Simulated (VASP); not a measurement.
# How plane-wave cutoff and k-mesh change a VASP run on MnS, part 3 of 3

Aim: find how far the plane-wave cutoff and k-mesh must be pushed for MnS, and what that costs. The atoms are off their equilibrium sites, so that forces can be compared too. The series runs use PBE. The atoms of the start are displaced at random from the sites of a Fm-3m cell.

VASP 6.6.1; PBE, spin-polarised from a ferromagnetic start (one magnetic atom a cell); plane waves and PAW (Mn_pv, S).

Still holding for the runs below: The cell holds one magnetic atom, so no antiferromagnetic order fits into it.

So far. Step 11 (K-mesh: 2 2 2): The series starts at -6.7037 eV an atom and -18.62 GPa, after 15 cycles in 2.2 s. Step 12 (K-mesh: 3 3 3): Against the run before the energy moves by -250.52 meV an atom and the pressure by +14.48 GPa, after 15 cycles in 3 s.

The database entry behind the starting cell differs from later determinations by our own check (an axis about 0.2 % short against later determinations), so it need not match the best structure at ambient conditions.

## 13. K-mesh: 4 4 4

The input, INCAR:

```
SYSTEM = MnS
PREC = Accurate
ENCUT = 400
EDIFF = 1E-06
NELM = 100
ISMEAR = -1
SIGMA = 0.05
LREAL = .FALSE.
ALGO = Normal
GGA = PE
NBANDS = 16
ISPIN = 2
MAGMOM = 4 0
LMAXMIX = 4
LORBIT = 11
LWAVE = .FALSE.
LCHARG = .FALSE.
KPAR = 2
ISIF = 2
```

The input, POSCAR:

```
MnS
1.0
    0.0000000000      2.6045000000      2.6045000000
    2.6045000000      0.0000000000      2.6045000000
    2.6045000000      2.6045000000      0.0000000000
Mn S
1 1
Direct
    0.0036870000      0.0020330000     -0.0113660000
    0.5063840000      0.5112610000      0.4877610000
```

The input, KPOINTS:

```
Automatic mesh
0
Gamma
4 4 4
0 0 0
```

PAW data sets: Mn_pv and S (PBE family, release 64).

The run is started by

```sh
$ mpirun -np 2 vasp_std
```

Log:

```text
[... set-up lines as in an earlier step ...]
 entering main loop
       N       E                     dE             d eps       ncg     rms          rms(c)
DAV:   1     0.122594199697E+03    0.12259E+03   -0.91748E+03  2312   0.102E+03
DAV:   2    -0.100119396773E+02   -0.13261E+03   -0.12631E+03  2744   0.293E+02
DAV:   3    -0.151663636098E+02   -0.51544E+01   -0.51337E+01  2744   0.649E+01
DAV:   4    -0.152274890382E+02   -0.61125E-01   -0.61118E-01  2688   0.731E+00
[...]
DAV:  14    -0.140645327340E+02   -0.16185E-04   -0.20081E-05  2424   0.431E-02    0.169E-02
DAV:  15    -0.140645341708E+02   -0.14368E-05   -0.22768E-06  2632   0.149E-02    0.726E-03
DAV:  16    -0.140645340655E+02    0.10531E-06   -0.32948E-07  1384   0.592E-03
   1 F= -.14064534E+02 E0= -.14056636E+02  d E =-.157965E-01  mag=     4.6032
```

Run time: 5.2 s. Hardware: 2 MPI ranks of Intel Xeon 6975P-C (Granite Rapids), shared host; peak memory 0.29 GiB; 9.4 s of CPU time.

Parts of OUTCAR (step 13):

```text
  Total       -1.0035036     -1.0152499     -0.9901543     -0.0005158     -0.0009823     -0.0037908
  in kB      -45.5015746    -46.0341860    -44.8962807     -0.0233891     -0.0445398     -0.1718862
  external PRESSURE =     -45.4773471 kB  Pullay stress =       0.0000000 kB

 POSITION                                       TOTAL-FORCE (eV/Angst)
 -----------------------------------------------------------------------------------
      2.58019      2.58450      0.01490         0.064402      0.013906      0.092405
      2.60195      2.58925      2.65046        -0.064402     -0.013906     -0.092405
 -----------------------------------------------------------------------------------
    total drift:                                0.000402      0.000003      0.000283

  FREE ENERGIE OF THE ION-ELECTRON SYSTEM (eV)
  ---------------------------------------------------
  free  energy   TOTEN  =       -14.0645340655 eV

  energy  without entropy=      -14.0487375569  energy(sigma->0) =      -14.05663581

 magnetization (x)
# of ion       s       p       d       tot
------------------------------------------
    1        0.049   0.037   4.101   4.187
    2        0.024   0.068   0.000   0.092
--------------------------------------------------
tot          0.073   0.105   4.101   4.280

[... 1 part as in an earlier step ...]

[... 2 further parts left out ...]
[key lines of the parts left out:]
E-fermi :   6.8822
```

Against the run before the energy moves by -74.09 meV an atom and the pressure by -0.41 GPa, after 16 cycles in 5.2 s.

## 14. K-mesh: 5 5 5

INCAR is that of step 13.

POSCAR is that of step 13.

The input, KPOINTS:

```
Automatic mesh
0
Gamma
5 5 5
0 0 0
```

The run is started by

```sh
$ mpirun -np 2 vasp_std
```

Log:

```text
[... set-up lines as in an earlier step ...]
 entering main loop
       N       E                     dE             d eps       ncg     rms          rms(c)
DAV:   1     0.122841130096E+03    0.12284E+03   -0.92215E+03  4088   0.103E+03
DAV:   2    -0.998182177694E+01   -0.13282E+03   -0.12702E+03  4728   0.292E+02
DAV:   3    -0.151394339257E+02   -0.51576E+01   -0.51263E+01  4880   0.649E+01
DAV:   4    -0.151999408373E+02   -0.60507E-01   -0.60496E-01  4680   0.721E+00
[...]
DAV:  13    -0.140676462242E+02   -0.58272E-05   -0.81323E-06  4264   0.362E-02    0.574E-02
DAV:  14    -0.140676592145E+02   -0.12990E-04   -0.99461E-06  4360   0.327E-02    0.917E-03
DAV:  15    -0.140676595052E+02   -0.29071E-06   -0.66539E-07  2880   0.727E-03
   1 F= -.14067660E+02 E0= -.14063577E+02  d E =-.816502E-02  mag=     4.5917
```

Elapsed: 7.4 s, on 2 MPI ranks; peak memory 0.31 GiB; 14 s of CPU time.

Parts of OUTCAR (step 14):

```text
  Total       -1.0375920     -1.0486203     -1.0251706     -0.0000898     -0.0003739     -0.0009759
  in kB      -47.0472342    -47.5472894    -46.4840176     -0.0040695     -0.0169551     -0.0442502
  external PRESSURE =     -47.0261804 kB  Pullay stress =       0.0000000 kB

 POSITION                                       TOTAL-FORCE (eV/Angst)
 -----------------------------------------------------------------------------------
      2.58019      2.58450      0.01490         0.055591      0.012006      0.079653
      2.60195      2.58925      2.65046        -0.055591     -0.012006     -0.079653
 -----------------------------------------------------------------------------------
    total drift:                                0.000396      0.000002      0.000270

  FREE ENERGIE OF THE ION-ELECTRON SYSTEM (eV)
  ---------------------------------------------------
  free  energy   TOTEN  =       -14.0676595052 eV

  energy  without entropy=      -14.0594944866  energy(sigma->0) =      -14.06357700

 magnetization (x)
# of ion       s       p       d       tot
------------------------------------------
    1        0.049   0.038   4.104   4.192
    2        0.025   0.054   0.000   0.079
--------------------------------------------------
tot          0.074   0.092   4.104   4.271

[... 1 part as in an earlier step ...]

[... 2 further parts left out ...]
[key lines of the parts left out:]
E-fermi :   6.7514
```

Against the run before the energy moves by -3.47 meV an atom and the pressure by -0.15 GPa, after 15 cycles in 7.4 s.

## 15. K-mesh: 6 6 6

INCAR is that of step 14.

POSCAR is that of step 14.

The input, KPOINTS:

```
Automatic mesh
0
Gamma
6 6 6
0 0 0
```

The run is started by

```sh
$ mpirun -np 2 vasp_std
```

Log:

```text
[... set-up lines as in an earlier step ...]
 entering main loop
       N       E                     dE             d eps       ncg     rms          rms(c)
DAV:   1     0.122147909009E+03    0.12215E+03   -0.93281E+03  7224   0.104E+03
DAV:   2    -0.998584795177E+01   -0.13213E+03   -0.12589E+03  8440   0.292E+02
DAV:   3    -0.151394745488E+02   -0.51536E+01   -0.51264E+01  8432   0.649E+01
DAV:   4    -0.151993734245E+02   -0.59899E-01   -0.59892E-01  8624   0.721E+00
[...]
DAV:  13    -0.140763173574E+02   -0.10531E-04   -0.53033E-06  8064   0.255E-02    0.488E-02
DAV:  14    -0.140763247443E+02   -0.73869E-05   -0.66059E-06  7456   0.231E-02    0.846E-03
DAV:  15    -0.140763250904E+02   -0.34603E-06   -0.26417E-07  4544   0.534E-03
   1 F= -.14076325E+02 E0= -.14073387E+02  d E =-.587536E-02  mag=     4.6598
```

The job ended after 12 s (2 MPI ranks; peak memory 0.36 GiB; 24 s of CPU time).

Parts of OUTCAR (step 15):

```text
  Total       -0.8902754     -0.9009682     -0.8781485     -0.0000869     -0.0003698     -0.0009715
  in kB      -40.3675015    -40.8523416    -39.8176335     -0.0039397     -0.0167677     -0.0440487
  external PRESSURE =     -40.3458255 kB  Pullay stress =       0.0000000 kB

 POSITION                                       TOTAL-FORCE (eV/Angst)
 -----------------------------------------------------------------------------------
      2.58019      2.58450      0.01490         0.057788      0.012497      0.082699
      2.60195      2.58925      2.65046        -0.057788     -0.012497     -0.082699
 -----------------------------------------------------------------------------------
    total drift:                                0.000389     -0.000002      0.000273

  FREE ENERGIE OF THE ION-ELECTRON SYSTEM (eV)
  ---------------------------------------------------
  free  energy   TOTEN  =       -14.0763250904 eV

  energy  without entropy=      -14.0704497340  energy(sigma->0) =      -14.07338741

 magnetization (x)
# of ion       s       p       d       tot
------------------------------------------
    1        0.051   0.039   4.138   4.227
    2        0.026   0.070   0.000   0.096
--------------------------------------------------
tot          0.077   0.109   4.138   4.323

[... 1 part as in an earlier step ...]

[... 2 further parts left out ...]
[key lines of the parts left out:]
E-fermi :   6.6674
```

Against the run before the energy moves by -4.91 meV an atom and the pressure by +0.67 GPa, after 15 cycles in 12 s.

## 16. K-mesh: 9 9 9

INCAR is that of step 15.

POSCAR is that of step 15.

The input, KPOINTS:

```
Automatic mesh
0
Gamma
9 9 9
0 0 0
```

The run is started by

```sh
$ mpirun -np 2 vasp_std
```

Log:

```text
[... set-up lines as in an earlier step ...]
 entering main loop
       N       E                     dE             d eps       ncg     rms          rms(c)
DAV:   1     0.122154506048E+03    0.12215E+03   -0.93119E+03 23688   0.103E+03
DAV:   2    -0.998829457008E+01   -0.13214E+03   -0.12603E+03 27536   0.292E+02
DAV:   3    -0.151393089049E+02   -0.51510E+01   -0.51268E+01 27720   0.648E+01
DAV:   4    -0.151986325630E+02   -0.59324E-01   -0.59316E-01 27992   0.718E+00
[...]
DAV:  13    -0.140668562217E+02   -0.95270E-05   -0.50991E-06 24752   0.250E-02    0.499E-02
DAV:  14    -0.140668650795E+02   -0.88578E-05   -0.84083E-06 24856   0.259E-02    0.944E-03
DAV:  15    -0.140668655337E+02   -0.45429E-06   -0.42422E-07 15536   0.699E-03
   1 F= -.14066866E+02 E0= -.14063566E+02  d E =-.659983E-02  mag=     4.7141
```

Run time: 35 s. Hardware: 2 MPI ranks; peak memory 0.61 GiB; 69 s of CPU time.

OUTCAR, selected parts (step 16):

```text
  Total       -0.7400810     -0.7505078     -0.7282385     -0.0000815     -0.0003643     -0.0009412
  in kB      -33.5572782    -34.0300607    -33.0203087     -0.0036964     -0.0165195     -0.0426765
  external PRESSURE =     -33.5358825 kB  Pullay stress =       0.0000000 kB

 POSITION                                       TOTAL-FORCE (eV/Angst)
 -----------------------------------------------------------------------------------
      2.58019      2.58450      0.01490         0.054914      0.011870      0.078583
      2.60195      2.58925      2.65046        -0.054914     -0.011870     -0.078583
 -----------------------------------------------------------------------------------
    total drift:                                0.000373     -0.000009      0.000262

  FREE ENERGIE OF THE ION-ELECTRON SYSTEM (eV)
  ---------------------------------------------------
  free  energy   TOTEN  =       -14.0668655337 eV

  energy  without entropy=      -14.0602657085  energy(sigma->0) =      -14.06356562

 magnetization (x)
# of ion       s       p       d       tot
------------------------------------------
    1        0.052   0.039   4.168   4.258
    2        0.027   0.079   0.000   0.105
--------------------------------------------------
tot          0.078   0.118   4.168   4.364

[... 1 part as in an earlier step ...]

[... 2 further parts left out ...]
[key lines of the parts left out:]
E-fermi :   6.6335
```

Against the run before the energy moves by +4.91 meV an atom and the pressure by +0.68 GPa, after 15 cycles in 35 s.

## 17. K-mesh: 11 11 11

INCAR is that of step 16.

POSCAR is that of step 16.

The input, KPOINTS:

```
Automatic mesh
0
Gamma
11 11 11
0 0 0
```

The run is started by

```sh
$ mpirun -np 2 vasp_std
```

Log:

```text
[... set-up lines as in an earlier step ...]
 entering main loop
       N       E                     dE             d eps       ncg     rms          rms(c)
DAV:   1     0.122807922607E+03    0.12281E+03   -0.92898E+03 43128   0.103E+03
DAV:   2    -0.996042735065E+01   -0.13277E+03   -0.12655E+03 50256   0.293E+02
DAV:   3    -0.151405537040E+02   -0.51801E+01   -0.51527E+01 50608   0.650E+01
DAV:   4    -0.152007464126E+02   -0.60193E-01   -0.60181E-01 50848   0.719E+00
[...]
DAV:  13    -0.140638931468E+02   -0.79145E-05   -0.65846E-06 46104   0.324E-02    0.551E-02
DAV:  14    -0.140639046821E+02   -0.11535E-04   -0.89378E-06 45016   0.280E-02    0.120E-02
DAV:  15    -0.140639053108E+02   -0.62868E-06   -0.55995E-07 31712   0.828E-03
   1 F= -.14063905E+02 E0= -.14059875E+02  d E =-.806114E-02  mag=     4.7129
```

Wall time 66 s (2 MPI ranks); peak memory 0.91 GiB.

Parts of OUTCAR (step 17):

```text
  Total       -0.7394228     -0.7502608     -0.7271191     -0.0001080     -0.0004028     -0.0011147
  in kB      -33.5274375    -34.0188591    -32.9695528     -0.0048968     -0.0182648     -0.0505447
  external PRESSURE =     -33.5052831 kB  Pullay stress =       0.0000000 kB

 POSITION                                       TOTAL-FORCE (eV/Angst)
 -----------------------------------------------------------------------------------
      2.58019      2.58450      0.01490         0.054359      0.011742      0.077840
      2.60195      2.58925      2.65046        -0.054359     -0.011742     -0.077840
 -----------------------------------------------------------------------------------
    total drift:                                0.000378     -0.000009      0.000268

  FREE ENERGIE OF THE ION-ELECTRON SYSTEM (eV)
  ---------------------------------------------------
  free  energy   TOTEN  =       -14.0639053108 eV

  energy  without entropy=      -14.0558441677  energy(sigma->0) =      -14.05987474

 magnetization (x)
# of ion       s       p       d       tot
------------------------------------------
    1        0.052   0.039   4.167   4.257
    2        0.026   0.080   0.000   0.106
--------------------------------------------------
tot          0.078   0.118   4.167   4.363

[... 1 part as in an earlier step ...]

[... 2 further parts left out ...]
[key lines of the parts left out:]
E-fermi :   6.6533
```

Against the run before the energy moves by +1.85 meV an atom while the pressure stays within 0.01 GPa, after 15 cycles in 66 s.

## 18. K-mesh: 14 14 14

INCAR is that of step 17.

POSCAR is that of step 17.

The input, KPOINTS:

```
Automatic mesh
0
Gamma
14 14 14
0 0 0
```

The run is started by

```sh
$ mpirun -np 2 vasp_std
```

Log:

```text
[... set-up lines as in an earlier step ...]
 entering main loop
       N       E                     dE             d eps       ncg     rms          rms(c)
DAV:   1     0.122488830302E+03    0.12249E+03   -0.92692E+03 89280   0.103E+03
DAV:   2    -0.997029109530E+01   -0.13246E+03   -0.12633E+03103160   0.293E+02
DAV:   3    -0.151413957535E+02   -0.51711E+01   -0.51466E+01104720   0.649E+01
DAV:   4    -0.152013997298E+02   -0.60004E-01   -0.59995E-01105456   0.722E+00
[...]
DAV:  13    -0.140646030395E+02   -0.87591E-05   -0.64845E-06 94328   0.320E-02    0.547E-02
DAV:  14    -0.140646139529E+02   -0.10913E-04   -0.86554E-06 93768   0.275E-02    0.113E-02
DAV:  15    -0.140646145510E+02   -0.59814E-06   -0.51544E-07 62600   0.794E-03
   1 F= -.14064615E+02 E0= -.14060416E+02  d E =-.839780E-02  mag=     4.6919
```

Run time: 2.2 min. Hardware: 2 MPI ranks; peak memory 1.6 GiB; 4.4 min of CPU time.

From OUTCAR (step 18):

```text
  Total       -0.7941486     -0.8049867     -0.7818796     -0.0000936     -0.0003805     -0.0010180
  in kB      -36.0088519    -36.5002796    -35.4525421     -0.0042450     -0.0172530     -0.0461569
  external PRESSURE =     -35.9872245 kB  Pullay stress =       0.0000000 kB

 POSITION                                       TOTAL-FORCE (eV/Angst)
 -----------------------------------------------------------------------------------
      2.58019      2.58450      0.01490         0.055159      0.011916      0.078994
      2.60195      2.58925      2.65046        -0.055159     -0.011916     -0.078994
 -----------------------------------------------------------------------------------
    total drift:                                0.000380     -0.000006      0.000268

  FREE ENERGIE OF THE ION-ELECTRON SYSTEM (eV)
  ---------------------------------------------------
  free  energy   TOTEN  =       -14.0646145510 eV

  energy  without entropy=      -14.0562167514  energy(sigma->0) =      -14.06041565

 magnetization (x)
# of ion       s       p       d       tot
------------------------------------------
    1        0.052   0.038   4.155   4.245
    2        0.026   0.076   0.000   0.102
--------------------------------------------------
tot          0.078   0.115   4.155   4.347

[... 1 part as in an earlier step ...]

[... 2 further parts left out ...]
[key lines of the parts left out:]
E-fermi :   6.6732
```

Against the run before the energy moves by -0.27 meV an atom and the pressure by -0.25 GPa, after 15 cycles in 2.2 min.

## 19. The k-mesh series as a table

This step: convergence of PBE results with the mesh; plane waves and PAW (VASP 6.6.1).

No new run; the numbers come from the runs before.

Differences are taken from the run with 14 14 14. Results of the series, by row:

```tsv
setting	status	energy less the reference (meV/atom)	pressure (GPa)	largest force difference (meV/Å)	moment (μB)	SCF cycles	wall time (s)
2 2 2	converged	326.5	-18.62	165.9	3	15	2.2
3 3 3	converged	75.98	-4.142	14.38	4.555	15	3
4 4 4	converged	1.89	-4.548	13.41	4.603	16	5.2
5 5 5	converged	-1.581	-4.703	0.659	4.592	15	7.4
6 6 6	converged	-6.486	-4.035	3.705	4.66	15	12.2
9 9 9	converged	-1.575	-3.354	0.411	4.714	15	35
11 11 11	converged	0.2705	-3.351	1.154	4.713	15	66
14 14 14	converged	0	-3.599	0	4.692	15	133
```

## 20. Results

- plane-wave cutoff from which the energy stays within 10 meV/atom of the reference: ENCUT = 310
- plane-wave cutoff from which the energy stays within 1 meV/atom of the reference: ENCUT = 430
- plane-wave cutoff from which the pressure stays within 0.2 GPa of the reference: none before the reference itself
- spread of the pressure over the plane-wave cutoff: 321 GPa
- spread of the energy over the plane-wave cutoff: 3776 meV/atom
- k-mesh from which the energy stays within 10 meV/atom of the reference: 4 4 4
- k-mesh from which the energy stays within 1 meV/atom of the reference: 11 11 11
- k-mesh from which the pressure stays within 0.2 GPa of the reference: none before the reference itself
- spread of the pressure over the k-mesh: 15.3 GPa
- spread of the energy over the k-mesh: 333 meV/atom

From ENCUT = 430 on, the energy stays within 1 meV an atom of the reference, at 95 % of its time. The pressure doesn't settle within 0.2 GPa before the reference. These cutoffs are 0.6 to 2 times the default of the data sets, about 270 eV; at the default the run is off by +10.8 meV an atom, -3.81 GPa, 2.6 meV/Å in forces, and at 1.3 times by -1.3 meV an atom, -0.23 GPa, 0.7 meV/Å in forces. Energy differences between like cells converge faster than these totals. From 11 11 11 on, the energy stays within 1 meV an atom of the reference, at 50 % of its time. The pressure doesn't settle within 0.2 GPa before the reference. The energy swings above and below the reference, since the sum over k-points is not variational. A metal's Fermi surface slows this convergence. Differences are taken from the run with ENCUT = 540, which is itself not the exact limit. The runs at ENCUT = 160; ENCUT = 200; ENCUT = 240; ENCUT = 270 are over 30 meV an atom or 2 GPa off and describe the material poorly. The runs at 2 2 2; 3 3 3 are over 30 meV an atom or 2 GPa off and describe the material poorly.

[Lines on the potential files, build, host, timing and source positions are cut from VASP's logs without a mark.]

[Logs are printed without paths, hosts, clocks, repeated set-up lines and the standing remarks that a program may print on its own settings, such as how far it seeks lower states.]

[Hosts, paths, dates, database ids (printed as entryN), source tags and the programs' standing remarks are cut or masked in the printed files.]

[A measured line is paired with the nearest computed mode of its activity, which favours agreement.]

[In band tables of VASP the shares of atoms and orbitals are scaled to a sum of 1 inside the atoms' spheres.]
